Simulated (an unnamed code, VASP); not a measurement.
# SnTe: VASP beside the unnamed code

Wanted: the spread between two codes on one cell, functional and k mesh. The cell is taken from a series of runs on this material, whose earlier steps may have relaxed or scaled it; both programs get it as it stands.

Method: plane waves, with VASP 6.6.1 beside it; zone-centre phonons at PBEsol, in the unnamed code.

## 1. Starting point

It takes space group P6_3/mmc (No. 194, hexagonal). The conventional cell has a = 4.304 Å, b = 4.304 Å, c = 7.843 Å, α = 90.00°, β = 90.00°, γ = 120.00°. Nearest to Sn lie 6 Te at 3.17 Å. Nearest to Te lie 6 Sn at 3.17 Å. Farther neighbours and most contacts between anions are not listed.

As a file:

```cif
data_structure
_symmetry_space_group_name_H-M 'P6_3/mmc'
_symmetry_Int_Tables_number 194
_cell_length_a 4.3042
_cell_length_b 4.3042
_cell_length_c 7.8429
_cell_angle_alpha 90.000
_cell_angle_beta 90.000
_cell_angle_gamma 120.000
_cell_volume 125.83
loop_
_atom_site_label
_atom_site_type_symbol
_atom_site_symmetry_multiplicity
_atom_site_Wyckoff_symbol
_atom_site_fract_x
_atom_site_fract_y
_atom_site_fract_z
_atom_site_occupancy
Sn1 Sn 2 a 0.00000 0.00000 0.50000 1
Te1 Te 2 d 0.66667 0.33333 0.25000 1
```

## 2. VASP: zone-centre phonons, PBEsol

Second derivatives magnify differences that forces hide, and they need a tight electronic threshold.

Lines of VASP's logs that name or quote its potential files are left out.

Contents of INCAR:

```
SYSTEM = SnTe
PREC = Accurate
ENCUT = 500
EDIFF = 1E-08
NELM = 120
ISMEAR = 1
SIGMA = 0.2
LREAL = .FALSE.
ALGO = Normal
GGA = PS
NBANDS = 26
LORBIT = 11
LWAVE = .FALSE.
LCHARG = .FALSE.
ISIF = 2
IBRION = 8
LASPH = .TRUE.
GGA_COMPAT = .FALSE.
KPAR = 2
```

Contents of POSCAR:

```
SnTe
1.0
    4.3041874885      0.0000000000      0.0000000000
   -2.1520937443      3.7275357077      0.0000000000
    0.0000000000      0.0000000000      7.8429053851
Sn Te
2 2
Direct
    0.0000000000      0.0000000000      0.5000000000
    0.0000000000      0.0000000000      0.0000000000
    0.6666666667      0.3333333333      0.2500000000
    0.3333333333      0.6666666667      0.7500000000
```

Contents of KPOINTS:

```
Automatic mesh
0
Gamma
12 12 6
0 0 0
```

Potentials, in the order of the species: Sn_d and Te (PBE family, release 64).

The run is started by

```bash
$ mpirun -np 2 vasp_std
```

Numbers of over 12 decimals in the logs are rounded to 6 here.

The log of the run:

```text
[banner, memory and clock lines left out]
running    2 mpi-ranks, on    1 nodes
 distrk:  each k-point on    1 cores,    2 groups
 distr:  one band on    1 cores,    1 groups

 POSCAR found type information on POSCAR SnTe
 POSCAR found :  2 types and       4 ions
|                                                                             |
|               ----> ADVICE to this user running VASP <----                  |
|                                                                             |
|     You enforced a specific xc type in the INCAR file but a different       |
|     [... a line on the potential file left out ...]
|     I HOPE YOU KNOW WHAT YOU ARE DOING!                                     |
|                                                                             |

 LDA part: xc-table for (Slater+PW92), standard interpolation
 POSCAR, INCAR and KPOINTS ok, starting setup
 FFT: planning ... GRIDC
 FFT: planning ... GRID_SOFT
 FFT: planning ... GRID
 WAVECAR not read
 entering main loop
       N       E                     dE             d eps       ncg     rms          rms(c)
DAV:   1     0.325577875306E+03    0.32558E+03   -0.18257E+04  3968   0.176E+03
DAV:   2     0.247985858741E+02   -0.30078E+03   -0.29569E+03  4034   0.438E+02
DAV:   3    -0.147417459195E+02   -0.39540E+02   -0.38754E+02  4982   0.149E+02
DAV:   4    -0.165029342692E+02   -0.17612E+01   -0.17537E+01  4466   0.321E+01
DAV:   5    -0.165706535152E+02   -0.67719E-01   -0.67704E-01  6054   0.653E+00    0.693E+00
DAV:   6    -0.164523497698E+02    0.11830E+00   -0.27736E-01  5004   0.360E+00    0.444E+00
DAV:   7    -0.164499562270E+02    0.23935E-02   -0.14611E-01  4700   0.197E+00    0.450E-01
DAV:   8    -0.164453783497E+02    0.45779E-02   -0.30609E-02  4608   0.120E+00    0.394E-01
DAV:   9    -0.164457136595E+02   -0.33531E-03   -0.17591E-03  4832   0.257E-01    0.181E-01
DAV:  10    -0.164456495628E+02    0.64097E-04   -0.34398E-04  5260   0.139E-01    0.899E-02
DAV:  11    -0.164456494168E+02    0.14599E-06   -0.30991E-05  4544   0.266E-02    0.538E-02
DAV:  12    -0.164456500733E+02   -0.65647E-06   -0.30577E-06  5066   0.101E-02    0.355E-02
DAV:  13    -0.164456504664E+02   -0.39312E-06   -0.17683E-06  4636   0.868E-03    0.198E-03
DAV:  14    -0.164456505246E+02   -0.58217E-07   -0.16479E-07  3682   0.191E-03    0.391E-03
DAV:  15    -0.164456504489E+02    0.75662E-07   -0.57869E-08  3688   0.165E-03    0.125E-03
DAV:  16    -0.164456504352E+02    0.13789E-07   -0.71005E-09  2172   0.453E-04    0.381E-04
DAV:  17    -0.164456504252E+02    0.99117E-08   -0.13636E-09  2162   0.278E-04
   1 F= -.16445650E+02 E0= -.16445264E+02  d E =-.116006E-02
 Linear response reoptimize wavefunctions to high precision
DAV:   1    -0.164456504287E+02   -0.34261E-08   -0.41205E-10  2174   0.174E-04
DAV:   2    -0.164456504287E+02   -0.45475E-11   -0.13693E-10  2128   0.106E-04
 Linear response DOF=           4
 Linear response progress:
  Degree of freedom:   1/  4
       N       E                     dE             d eps       ncg     rms          rms(c)
RMM:   1    -0.214713274136E+00   -0.21471E+00    0.30729E-01 15720   0.907E+00
RMM:   2    -0.219692376656E+00   -0.49791E-02   -0.13678E-02 22359   0.756E-01    0.571E-02
RMM:   3    -0.219620473977E+00    0.71903E-04   -0.10162E-03 23984   0.221E-01    0.262E-02
RMM:   4    -0.219475671157E+00    0.14480E-03   -0.10724E-04 24211   0.613E-02    0.128E-02
RMM:   5    -0.219424872975E+00    0.50798E-04   -0.17050E-05 24322   0.208E-02    0.370E-03
RMM:   6    -0.219423876569E+00    0.99641E-06   -0.35389E-06 24877   0.637E-03    0.109E-03
RMM:   7    -0.219430720570E+00   -0.68440E-05   -0.10736E-06 25775   0.238E-03    0.398E-04
RMM:   8    -0.219430041282E+00    0.67929E-06    0.94927E-07 24923   0.901E-04    0.275E-04
RMM:   9    -0.219429955321E+00    0.85961E-07   -0.22151E-08 25075   0.474E-04    0.484E-05
RMM:  10    -0.219429685014E+00    0.27031E-06    0.19069E-07 26281   0.224E-04    0.960E-06
RMM:  11    -0.219429714613E+00   -0.29599E-07   -0.74374E-08 26328   0.123E-04    0.353E-06
RMM:  12    -0.219429739348E+00   -0.24735E-07    0.40358E-08 26263   0.774E-05    0.111E-06
RMM:  13    -0.219429747148E+00   -0.78002E-08    0.22954E-08 23764   0.553E-05    0.807E-07
 first order change of Fermi-energy   0.28691E-04
 force on displaced ion       1 direction 1 :  -1.553   0.000   0.000
 Linear response progress:
  Degree of freedom:   2/  4
       N       E                     dE             d eps       ncg     rms          rms(c)
RMM:   1    -0.227435950046E+00   -0.22744E+00    0.27591E-01  6579   0.873E+00
RMM:   2    -0.231745796999E+00   -0.43098E-02   -0.13322E-02  9246   0.771E-01    0.108E-01
RMM:   3    -0.231579210579E+00    0.16659E-03   -0.11815E-03  9848   0.226E-01    0.820E-02
RMM:   4    -0.231478095424E+00    0.10112E-03   -0.14816E-04 10124   0.627E-02    0.418E-02
RMM:   5    -0.231440050739E+00    0.38045E-04    0.27473E-05  9846   0.241E-02    0.542E-03
RMM:   6    -0.231458897378E+00   -0.18847E-04   -0.26012E-06 10763   0.735E-03    0.258E-03
RMM:   7    -0.231476017052E+00   -0.17120E-04    0.14282E-05 10212   0.300E-03    0.565E-04
RMM:   8    -0.231474517413E+00    0.14996E-05    0.27281E-06 10435   0.116E-03    0.339E-04
RMM:   9    -0.231473933310E+00    0.58410E-06    0.53425E-06 10313   0.573E-04    0.714E-05
RMM:  10    -0.231474008668E+00   -0.75357E-07    0.52105E-06 10913   0.236E-04    0.250E-05
RMM:  11    -0.231474704754E+00   -0.69609E-06    0.95297E-08 10630   0.118E-04    0.691E-06
RMM:  12    -0.231474554916E+00    0.14984E-06    0.19300E-06 10953   0.706E-05    0.412E-06
RMM:  13    -0.231474771242E+00   -0.21633E-06   -0.10917E-07 10347   0.489E-05    0.159E-06
RMM:  14    -0.231474714647E+00    0.56595E-07    0.52763E-07 10091   0.393E-05    0.748E-07
RMM:  15    -0.231474757134E+00   -0.42486E-07    0.10260E-07  7351   0.341E-05    0.412E-07
RMM:  16    -0.231474753015E+00    0.41188E-08    0.16417E-07  6537   0.319E-05    0.269E-07
RMM:  17    -0.231474761515E+00   -0.85001E-08    0.94963E-08  6029   0.309E-05    0.943E-08
 first order change of Fermi-energy   0.91058E-04
 force on displaced ion       1 direction 3 :  -0.000  -0.000  -4.109
 Linear response progress:
  Degree of freedom:   3/  4
       N       E                     dE             d eps       ncg     rms          rms(c)
RMM:   1    -0.469252269844E-01   -0.46925E-01    0.56356E-02 30712   0.793E-01
RMM:   2    -0.464787724187E-01    0.44645E-03   -0.23782E-03 25567   0.221E-01    0.477E-02
RMM:   3    -0.465900153880E-01   -0.11124E-03   -0.21135E-04 28963   0.618E-02    0.344E-02
RMM:   4    -0.467055809831E-01   -0.11557E-03   -0.32425E-05 28572   0.234E-02    0.786E-03
RMM:   5    -0.467254250605E-01   -0.19844E-04   -0.62532E-06 29727   0.614E-03    0.227E-03
RMM:   6    -0.467215557895E-01    0.38693E-05   -0.15195E-06 29219   0.152E-03    0.546E-04
RMM:   7    -0.467211105613E-01    0.44523E-06   -0.43367E-07 31537   0.448E-04    0.182E-04
RMM:   8    -0.467212531940E-01   -0.14263E-06   -0.21912E-08 29233   0.178E-04    0.269E-05
RMM:   9    -0.467211112490E-01    0.14194E-06    0.19447E-07 30415   0.629E-05    0.996E-06
RMM:  10    -0.467211309181E-01   -0.19669E-07   -0.55039E-09 30740   0.323E-05    0.319E-06
RMM:  11    -0.467211288755E-01    0.20426E-08    0.40986E-09 31569   0.214E-05    0.115E-06
 first order change of Fermi-energy  -0.13771E-04
 force on displaced ion       3 direction 1 :  -2.593  -0.000   0.000
 Linear response progress:
  Degree of freedom:   4/  4
       N       E                     dE             d eps       ncg     rms          rms(c)
RMM:   1    -0.623544652311E-01   -0.62354E-01    0.74190E-02 13906   0.839E-01
RMM:   2    -0.614986089565E-01    0.85586E-03   -0.37369E-03  8761   0.333E-01    0.708E-02
RMM:   3    -0.612715406337E-01    0.22707E-03    0.16191E-03  8889   0.131E-01    0.436E-02
RMM:   4    -0.615266523539E-01   -0.25511E-03   -0.10412E-04  8894   0.412E-02    0.195E-02
RMM:   5    -0.615878980648E-01   -0.61246E-04   -0.20447E-04  9784   0.184E-02    0.329E-03
RMM:   6    -0.615780599114E-01    0.98382E-05   -0.10352E-04  9195   0.685E-03    0.156E-03
RMM:   7    -0.615743688318E-01    0.36911E-05   -0.62963E-05  9285   0.253E-03    0.287E-04
RMM:   8    -0.615708057621E-01    0.35631E-05   -0.31827E-05  9606   0.112E-03    0.154E-04
RMM:   9    -0.615694632230E-01    0.13425E-05   -0.17028E-05 10198   0.563E-04    0.499E-05
RMM:  10    -0.615679725281E-01    0.14907E-05   -0.14336E-06 10189   0.163E-04    0.152E-05
RMM:  11    -0.615678139503E-01    0.15858E-06   -0.73034E-07  9907   0.695E-05    0.656E-06
RMM:  12    -0.615677832854E-01    0.30665E-07   -0.35126E-07 10671   0.383E-05    0.178E-06
RMM:  13    -0.615677723984E-01    0.10887E-07   -0.12403E-07  9488   0.273E-05    0.996E-07
RMM:  14    -0.615677647668E-01    0.76317E-08   -0.53477E-08  6916   0.220E-05    0.252E-07
 first order change of Fermi-energy  -0.44038E-04
 force on displaced ion       3 direction 3 :  -0.000   0.000  -2.614
 Linear response finished
```

OUTCAR, selected parts (step 2):

```text
ion  position               nearest neighbor table
   1  0.000  0.000  0.500-   3 3.17   4 3.17   3 3.17   4 3.17   3 3.17   4 3.17
   2  0.000  0.000  0.000-   3 3.17   4 3.17   3 3.17   4 3.17   3 3.17   4 3.17
   3  0.667  0.333  0.250-   1 3.17   2 3.17   1 3.17   2 3.17   1 3.17   2 3.17
   4  0.333  0.667  0.750-   1 3.17   2 3.17   1 3.17   2 3.17   1 3.17   2 3.17

  LATTYP: Found a hexagonal cell.
 ALAT       =     4.3041874885
 C/A-ratio  =     1.8221570055

 Subroutine GETGRP returns: Found 24 space group operations
 (whereof 12 operations were pure point group operations)

The static configuration has the point symmetry D_3d.
 The point group associated with its full space group is D_6h.

 Found     76 irreducible k-points:

   k-points           NKPTS =     76   k-points in BZ     NKDIM =     76   number of bands    NBANDS=     26

   dimension x,y,z NGX =    32 NGY =   32 NGZ =   60
   dimension x,y,z NGXF=    64 NGYF=   64 NGZF=  120

   ENCUT  =  500.0 eV  36.75 Ry    6.06 a.u.   7.85  7.85 14.30*2*pi/ulx,y,z

   NELECT =      40.0000    total number of electrons

 k-points in reciprocal lattice and weights: Automatic mesh
   0.00000000  0.00000000  0.00000000       0.001
   0.08333333 -0.00000000  0.00000000       0.007
   0.16666667 -0.00000000  0.00000000       0.007
   0.25000000 -0.00000000  0.00000000       0.007
   0.33333333 -0.00000000  0.00000000       0.007
   0.41666667 -0.00000000  0.00000000       0.007
   0.50000000 -0.00000000  0.00000000       0.003
   0.08333333  0.08333333  0.00000000       0.007
   0.16666667  0.08333333  0.00000000       0.014
[...]
0.33333333  0.25000000  0.50000000       0.014
   0.33333333  0.33333333  0.50000000       0.002

 average (electrostatic) potential at core
       1-100.4808       2-100.4808       3 -87.7445       4 -87.7445

  Total       -0.0004623     -0.0004623      0.0131012      0.0000000     -0.0000000      0.0000000
  in kB       -0.0058859     -0.0058859      0.1668141      0.0000000     -0.0000000      0.0000000
  external PRESSURE =       0.0516808 kB  Pullay stress =       0.0000000 kB

  energy-cutoff  :      500.00
  volume of cell :      125.83
      direct lattice vectors                 reciprocal lattice vectors
     4.304187489  0.000000000  0.000000000     0.232331887  0.134136877  0.000000000
    -2.152093744  3.727535708  0.000000000     0.000000000  0.268273755  0.000000000
     0.000000000  0.000000000  7.842905385     0.000000000  0.000000000  0.127503769

 POSITION                                       TOTAL-FORCE (eV/Angst)
 -----------------------------------------------------------------------------------
      0.00000      0.00000      3.92145        -0.000000      0.000000      0.000000
      0.00000      0.00000      0.00000        -0.000000      0.000000      0.000000
      2.15209      1.24251      1.96073         0.000000      0.000000      0.000000
     -0.00000      2.48502      5.88218         0.000000     -0.000000     -0.000000
 -----------------------------------------------------------------------------------
    total drift:                               -0.000000      0.000000      0.000000

 Eigenvectors and eigenvalues of the dynamical matrix
 ----------------------------------------------------

   1 f  =    4.087151 THz    25.680330 2PiTHz  136.332698 cm-1    16.903093 meV
             X         Y         Z           dx          dy          dz
      0.000000  0.000000  3.921453     0.000000   -0.000000    0.707107
      0.000000  0.000000  0.000000     0.000000   -0.000000   -0.707107
      2.152094  1.242512  1.960726    -0.000000    0.000000   -0.000000
     -0.000000  2.485024  5.882179    -0.000000    0.000000    0.000000

   2 f  =    3.138381 THz    19.719026 2PiTHz  104.685106 cm-1    12.979293 meV
             X         Y         Z           dx          dy          dz
      0.000000  0.000000  3.921453    -0.000000   -0.000000   -0.000000
      0.000000  0.000000  0.000000    -0.000000   -0.000000    0.000000
      2.152094  1.242512  1.960726    -0.000000   -0.000000   -0.707107
     -0.000000  2.485024  5.882179     0.000000    0.000000    0.707107

   3 f  =    2.631784 THz    16.535985 2PiTHz   87.786858 cm-1    10.884178 meV
             X         Y         Z           dx          dy          dz
      0.000000  0.000000  3.921453     0.000000   -0.000000   -0.000000
      0.000000  0.000000  0.000000     0.000000   -0.000000    0.000000
      2.152094  1.242512  1.960726     0.459539   -0.537423    0.000000
     -0.000000  2.485024  5.882179    -0.459539    0.537423   -0.000000

   4 f  =    2.631784 THz    16.535985 2PiTHz   87.786858 cm-1    10.884178 meV
             X         Y         Z           dx          dy          dz
      0.000000  0.000000  3.921453     0.000000    0.000000   -0.000000
      0.000000  0.000000  0.000000     0.000000    0.000000    0.000000
      2.152094  1.242512  1.960726     0.537423    0.459539   -0.000000
     -0.000000  2.485024  5.882179    -0.537423   -0.459539    0.000000

   5 f  =    2.498058 THz    15.695763 2PiTHz   83.326254 cm-1    10.331134 meV
             X         Y         Z           dx          dy          dz
      0.000000  0.000000  3.921453    -0.330774    0.386832    0.000000
      0.000000  0.000000  0.000000    -0.330774    0.386832    0.000000
      2.152094  1.242512  1.960726     0.319009   -0.373073   -0.000000
     -0.000000  2.485024  5.882179     0.319009   -0.373073    0.000000

   6 f  =    2.498058 THz    15.695763 2PiTHz   83.326254 cm-1    10.331134 meV
             X         Y         Z           dx          dy          dz
      0.000000  0.000000  3.921453     0.386832    0.330774   -0.000000
      0.000000  0.000000  0.000000     0.386832    0.330774    0.000000
      2.152094  1.242512  1.960726    -0.373073   -0.319009   -0.000000
     -0.000000  2.485024  5.882179    -0.373073   -0.319009    0.000000

   7 f  =    1.778517 THz    11.174753 2PiTHz   59.324946 cm-1     7.355353 meV
             X         Y         Z           dx          dy          dz
      0.000000  0.000000  3.921453    -0.459541    0.537421    0.000000
      0.000000  0.000000  0.000000     0.459541   -0.537421   -0.000000
      2.152094  1.242512  1.960726    -0.000000   -0.000000   -0.000000
     -0.000000  2.485024  5.882179    -0.000000    0.000000   -0.000000

   8 f  =    1.778517 THz    11.174753 2PiTHz   59.324946 cm-1     7.355353 meV
             X         Y         Z           dx          dy          dz
      0.000000  0.000000  3.921453     0.537421    0.459541    0.000000
      0.000000  0.000000  0.000000    -0.537421   -0.459541   -0.000000
      2.152094  1.242512  1.960726     0.000000   -0.000000   -0.000000
     -0.000000  2.485024  5.882179     0.000000    0.000000   -0.000000

   9 f  =    0.614887 THz     3.863449 2PiTHz   20.510424 cm-1     2.542967 meV
             X         Y         Z           dx          dy          dz
      0.000000  0.000000  3.921453     0.000000    0.000000    0.530418
      0.000000  0.000000  0.000000     0.000000    0.000000    0.530418
      2.152094  1.242512  1.960726     0.000000    0.000000   -0.467607
     -0.000000  2.485024  5.882179     0.000000    0.000000   -0.467607

  10 f/i=    0.000135 THz     0.000847 2PiTHz    0.004496 cm-1     0.000557 meV
             X         Y         Z           dx          dy          dz
      0.000000  0.000000  3.921453     0.177765   -0.457547    0.000000
      0.000000  0.000000  0.000000     0.177765   -0.457547    0.000000
      2.152094  1.242512  1.960726     0.184321   -0.474422    0.000000
     -0.000000  2.485024  5.882179     0.184321   -0.474422    0.000000

  11 f/i=    0.000135 THz     0.000847 2PiTHz    0.004496 cm-1     0.000557 meV
             X         Y         Z           dx          dy          dz
      0.000000  0.000000  3.921453     0.457547    0.177765   -0.000000
      0.000000  0.000000  0.000000     0.457547    0.177765   -0.000000
      2.152094  1.242512  1.960726     0.474422    0.184321   -0.000000
     -0.000000  2.485024  5.882179     0.474422    0.184321   -0.000000

  12 f/i=    0.027566 THz     0.173205 2PiTHz    0.919515 cm-1     0.114005 meV
             X         Y         Z           dx          dy          dz
      0.000000  0.000000  3.921453     0.000000   -0.000000   -0.467607
      0.000000  0.000000  0.000000     0.000000   -0.000000   -0.467607
      2.152094  1.242512  1.960726     0.000000   -0.000000   -0.530418
     -0.000000  2.485024  5.882179     0.000000   -0.000000   -0.530418

 ELASTIC MODULI CONTR FROM IONIC RELAXATION (kBar)
 Direction    XX          YY          ZZ          XY          YZ          ZX
 --------------------------------------------------------------------------------
 XX        -120.0235    120.0235      0.0000      0.0000      0.0000     -0.0000
 YY         120.0235   -120.0235      0.0000      0.0000     -0.0000      0.0000
 ZZ           0.0000      0.0000     -0.0000     -0.0000      0.0000     -0.0000
 XY           0.0000      0.0000     -0.0000   -120.0235     -0.0000      0.0000
 YZ           0.0000     -0.0000      0.0000     -0.0000     -0.0000      0.0000
 ZX          -0.0000      0.0000     -0.0000      0.0000      0.0000     -0.0000
 --------------------------------------------------------------------------------
```

Energies printed during the response cycles are not total energies of the cell. The PAW data sets were made with PBE, which is usual practice but a small mismatch for other functionals.

[end of part 1 of 2]

[Lines on the potential files, build, host, timing and source positions are cut from VASP's logs without a mark.]

[Logs are printed without paths, hosts, clocks, repeated set-up lines and the standing remarks that a program may print on its own settings, such as how far it seeks lower states.]

[Hosts, paths, dates, database ids (printed as entryN), source tags and the programs' standing remarks are cut or masked in the printed files.]
